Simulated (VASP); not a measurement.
# ZnS (F-43m) in VASP: a series of runs, part 2 of 2

VASP 6.6.1. Earlier steps stand in the parts before.

### Step 4. Vibrations by perturbation theory, PBE

This run uses another cell than the first one, of 20.46 Å³/atom, 1.226 times its volume.

The input, INCAR:

```
PREC     = Accurate       # precision mode
ENCUT    = 520            # plane-wave cutoff, eV
EDIFF    = 1E-8           # SCF threshold, eV
ISMEAR   = 0              # smearing method
SIGMA    = 0.01           # smearing width, eV
LREAL    = F              # projectors in reciprocal space
LASPH    = T              # aspherical terms in the spheres
NELM     = 80             # most SCF steps
ALGO     = Normal         # electronic algorithm
ISIF     = 2              # what is computed and relaxed
LWAVE    = F              # write WAVECAR
LCHARG   = F              # write CHGCAR
GGA      = PE             # functional
IBRION   = 8              # ionic algorithm
NSW      = 1              # ionic steps
LEPSILON = T              # dielectric tensor by DFPT
```

The input, KPOINTS:

```
Automatic mesh
0
Gamma
  10 10 10
```

The input, POSCAR:

```
ZnS
1.0
    0.0000000000      2.7351568570      2.7351568570
    2.7351568570      0.0000000000      2.7351568570
    2.7351568570      2.7351568570      0.0000000000
Zn S
1 1
Direct
    0.0000000000      0.0000000000      0.0000000000
    0.7500000000      0.7500000000      0.7500000000
```

Potentials or basis: VASP PAW PBE potentials, release 64 (Zn, S).

On the command line:

```bash
$ cat potpaw_PBE.64/Zn/POTCAR potpaw_PBE.64/S/POTCAR > POTCAR
$ mpirun -np 1 vasp_std > vasp.out
```

OUTCAR:

```text
PREC = Accurate
   ENCUT = 520
   EDIFF = 1E-8
   ISMEAR = 0
   LREAL = F
   LASPH = T
   NELM = 80
   ISIF = 2
   GGA = PE
   IBRION = 8
   NSW = 1
   LEPSILON = T

 ion  position               nearest neighbor table
   1  0.000  0.000  0.000-   2 2.37   2 2.37   2 2.37   2 2.37
   2  0.750  0.750  0.750-   1 2.37   1 2.37   1 2.37   1 2.37

  LATTYP: Found a face centered cubic cell.
 ALAT       =     5.4703137140

  Lattice vectors:

 A1 = (   0.0000000000,   2.7351568570,   2.7351568570)
 A2 = (   2.7351568570,   0.0000000000,   2.7351568570)
 A3 = (   2.7351568570,   2.7351568570,   0.0000000000)

Analysis of symmetry for initial positions (statically):
=====================================================================
 Subroutine PRICEL returns:
 Original cell was already a primitive cell.

 Routine SETGRP: Setting up the symmetry group for a
 face centered cubic supercell.

 Subroutine GETGRP returns: Found 24 space group operations
 (whereof 24 operations were pure point group operations)
 out of a pool of 48 trial point group operations.

The static configuration has the point symmetry T_d .

Analysis of symmetry for dynamics (positions and initial velocities):
=====================================================================
 Subroutine PRICEL returns:
 Original cell was already a primitive cell.

 Routine SETGRP: Setting up the symmetry group for a
 face centered cubic supercell.

[... 642 lines left out ...]

 PIEZOELECTRIC TENSOR (including local field effects)  for field in x, y, z        (C/m^2)
          XX          YY          ZZ          XY          YZ          ZX
  --------------------------------------------------------------------------------
  x    -0.00000     0.00000     0.00000    -0.00000     0.69122    -0.00000
  y    -0.00000    -0.00000    -0.00000     0.00000    -0.00000     0.69122
  z    -0.00000    -0.00000    -0.00000     0.69122     0.00000    -0.00000

 BORN EFFECTIVE CHARGES (including local field effects) (in |e|, cummulative output)
 ---------------------------------------------------------------------------------
 ion    1
    1     2.05592     0.00000    -0.00000
    2    -0.00000     2.05592    -0.00000
    3    -0.00000    -0.00000     2.05592
 ion    2
    1    -2.05592    -0.00000     0.00000
    2     0.00000    -2.05592     0.00000
    3     0.00000     0.00000    -2.05592

 INTERNAL STRAIN TENSOR FOR ION    2 for displacements in x,y,z  (eV/Angst):
          X           Y           Z          XY          YZ          ZX
  --------------------------------------------------------------------------------
  x     0.00000     0.00000     0.00000     0.00000     4.29164     0.00000
  y     0.00000     0.00000     0.00000     0.00000     0.00000     4.29164
  z     0.00000     0.00000     0.00000     4.29164     0.00000     0.00000

 SECOND DERIVATIVES (NOT SYMMETRIZED)
 ------------------------------------
               1X          1Y          1Z          2X          2Y          2Z
  1X    -5.094985    0.000000    0.000000    5.094985    0.000000    0.000000
  1Y     0.000000   -5.094985    0.000000    0.000000    5.094985    0.000000
  1Z     0.000000    0.000000   -5.094985    0.000000    0.000000    5.094985
  2X     5.107087    0.000000    0.000000   -5.107087    0.000000    0.000000
  2Y     0.000000    5.107087    0.000000    0.000000   -5.107087    0.000000
  2Z     0.000000    0.000000    5.107087    0.000000    0.000000   -5.107087

 Eigenvectors and eigenvalues of the dynamical matrix
 ----------------------------------------------------

   1 f  =    7.613674 THz    47.838124 2PiTHz  253.964822 cm-1    31.487611 meV
             X         Y         Z           dx          dy          dz
      0.000000  0.000000  0.000000     0.000000    0.573155    0.000000
      4.102735  4.102735  4.102735     0.000000   -0.819447    0.000000
[... 21 lines left out ...]
   6 f/i=    0.004242 THz     0.026651 2PiTHz    0.141487 cm-1     0.017542 meV
             X         Y         Z           dx          dy          dz
      0.000000  0.000000  0.000000     0.000000    0.000000    0.819447
      4.102735  4.102735  4.102735     0.000000    0.000000    0.573155

--------------------------------------------------------------------------------------------------------

 MACROSCOPIC STATIC DIELECTRIC TENSOR IONIC CONTRIBUTION
 ------------------------------------------------------
           3.663898    -0.000000    -0.000000
          -0.000000     3.663898    -0.000000
          -0.000000    -0.000000     3.663898
 ------------------------------------------------------

 ELASTIC MODULI CONTR FROM IONIC RELAXATION (kBar)
 Direction    XX          YY          ZZ          XY          YZ          ZX
 --------------------------------------------------------------------------------
 XX          -0.0000      0.0000      0.0000      0.0000      0.0000      0.0000
 YY           0.0000     -0.0000      0.0000      0.0000      0.0000     -0.0000
 ZZ           0.0000      0.0000     -0.0000      0.0000      0.0000      0.0000
 XY           0.0000      0.0000      0.0000   -141.3390      0.0000      0.0000
 YZ           0.0000      0.0000      0.0000      0.0000   -141.3390      0.0000
 ZX           0.0000     -0.0000      0.0000      0.0000      0.0000   -141.3390
 --------------------------------------------------------------------------------

 PIEZOELECTRIC TENSOR IONIC CONTR  for field in x, y, z        (C/m^2)
          XX          YY          ZZ          XY          YZ          ZX
  --------------------------------------------------------------------------------
  x     0.00000    -0.00000    -0.00000     0.00000    -0.67713    -0.00000
  y    -0.00000    -0.00000    -0.00000     0.00000     0.00000    -0.67713
  z    -0.00000     0.00000     0.00000    -0.67713     0.00000     0.00000
```

OSZICAR:

```text
N       E                     dE             d eps       ncg     rms          rms(c)
DAV:   1     0.876855866850E+02    0.87686E+02   -0.92202E+03  1222   0.164E+03
DAV:   2    -0.101214282108E+01   -0.88698E+02   -0.84404E+02  1327   0.279E+02
DAV:   3    -0.719646372023E+01   -0.61843E+01   -0.61534E+01  1517   0.734E+01
DAV:   4    -0.727750079384E+01   -0.81037E-01   -0.81000E-01  1367   0.909E+00
[... 175 lines left out ...]
RMM:   9    -0.105879868515E+00    0.12011E-05    0.18452E-08  7517   0.266E-04    0.119E-04
RMM:  10    -0.105880559942E+00   -0.69143E-06    0.30983E-09  7409   0.119E-04    0.139E-05
RMM:  11    -0.105880705079E+00   -0.14514E-06    0.77627E-09  8172   0.488E-05    0.126E-05
RMM:  12    -0.105880691872E+00    0.13208E-07    0.60327E-09  7799   0.174E-05    0.126E-06
RMM:  13    -0.105880697311E+00   -0.54391E-08    0.36903E-09  5806   0.948E-06    0.182E-06
 Linear response finished
```

stdout:

```text
POSCAR found type information on POSCAR ZnS
 POSCAR found :  2 types and       2 ions
 scaLAPACK will be used
 LDA part: xc-table for (Slater+PW92), standard interpolation
 POSCAR, INCAR and KPOINTS ok, starting setup
 FFT: planning ... GRIDC
 FFT: planning ... GRID_SOFT
 FFT: planning ... GRID
 WAVECAR not read
 entering main loop
[... 23 lines left out ...]
  Direction:   3
 dielectric tensor                  component  3 :     0.745     0.875     5.964
 Linear response DOF=           2
 Linear response progress:
 first order change of Fermi-energy  -0.35420E-01
 force on displaced ion       1 direction 1 :  -5.095  -0.000  -0.000
 Born effective charge ion    1 direction 1 :   2.054   0.000   0.000
 Linear response progress:
 first order change of Fermi-energy   0.35694E-01
 force on displaced ion       2 direction 1 :  -5.107   0.000   0.000
 Born effective charge ion    2 direction 1 :  -2.057   0.000   0.000
 Born effective charges drift removed
 Linear response finished
```

Run time: 14 min. Hardware: 1 thread of Intel Xeon Platinum 8259CL at 2.50GHz (Skylake/Cascade Lake), shared host; peak memory 0.38 GiB.

Results:

```
Electronic dielectric tensor (diagonal)                 : 5.96
Born charges (mean of the diagonal)                     : Zn +2.06; S -2.06 e
Highest phonon frequency at Γ, LO-TO splitting left out : 254 cm⁻¹
```

Phonon frequencies in cm⁻¹ (negative: imaginary):
| q point | frequencies |
| --- | --- |
| (0.000, 0.000, 0.000) | 0 0 0 254 254 254 |

Electronic dielectric tensor:
```
5.96 0.00 0.00
0.00 5.96 0.00
0.00 0.00 5.96
```

Born effective charge tensors (e):
atom 1, Zn
```
2.06 0.00 0.00
0.00 2.06 0.00
0.00 0.00 2.06
```
atom 2, S
```
-2.06  0.00  0.00
 0.00 -2.06  0.00
 0.00  0.00 -2.06
```
